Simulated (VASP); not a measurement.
# TaN: free energy less that at the narrowest width against fermi-Dirac width σ, fitted and tested on a withheld row

System: TaN, 1 Ta and 1 N in the cell, space group Fm-3m. From the study “How SCF solver and smearing change a VASP run on TaN”.

Method: convergence of LDA results with the smearing; plane waves and PAW (VASP 6.6.1). No setting beats the 2.8 s of ALGO = Normal by a fifth or more; the slowest converged run is IMIX = 1, AMIX = 0.2, at 5.4 s. On a shared host such times are rough. Forces vanish by symmetry in this cell, so the series can't test them.

One cell and one 8×8×8 mesh.

Computed values, one withheld:

```csv
Fermi-Dirac width σ (eV),free energy less that at the narrowest width (meV/atom)
0.01,0.0
0.05,-1.7
0.1,-8.0
0.2,?
0.5,-189.0
```

**Question.** Choose a law, fit it, and give the withheld free energy less that at the narrowest width (fermi-Dirac width σ = 0.2 eV).

**Law.** In a metal whose density of states N is smooth at the Fermi level, smearing lowers the free energy by π² N σ²/6; the slope and curvature of N add a term in σ⁴, so the fit is a parabola in s = σ². In symbols, F = c0 + c1 s + c2 s², with free energy less that at the narrowest width in meV/atom.

**Fit.** Least squares on 4 rows gives c0 = 0.19411, c1 = -818.123 and c2 = 245.384.

```csv
Fermi-Dirac width σ (eV),s,computed,fit,computed − fit
0.01,1.000e-4,0.0,0.11,-0.11
0.05,0.0025,-1.7,-1.85,0.15
0.1,0.01,-8.0,-7.96,-0.04
0.5,0.25,-189.0,-189.00,0.00
```

The linear term gives N = 0.5 states per eV and atom, an average over the width; on a finite mesh the narrowest widths see single levels, not a smooth N.

**Prediction.** At fermi-Dirac width σ = 0.2 eV, s = 0.04, so the law predicts -32.14 meV/atom. The computed value is -33.3 meV/atom, 1.16 below the prediction. The row lies between fitted rows, so this is an interpolation.

Wall times in the study that this comes from, which may hold more runs than are used here (VASP, SCF, LDA, TaN, 2 atoms, k-mesh 8×8×8, cutoff 520 eV): 19 runs, 2.6 to 5.4 s each, on 2 MPI ranks of AMD EPYC 9R45 (Zen 5), shared host.

[Lines on the potential files, build, host, timing and source positions are cut from VASP's logs without a mark.]

[Logs are printed without paths, hosts, clocks, repeated set-up lines and the standing remarks that a program may print on its own settings, such as how far it seeks lower states.]

[Hosts, paths, dates, database ids (printed as entryN), source tags and the programs' standing remarks are cut or masked in the printed files.]

[A measured line is paired with the nearest computed mode of its activity, which favours agreement.]

[In band tables of VASP the shares of atoms and orbitals are scaled to a sum of 1 inside the atoms' spheres.]
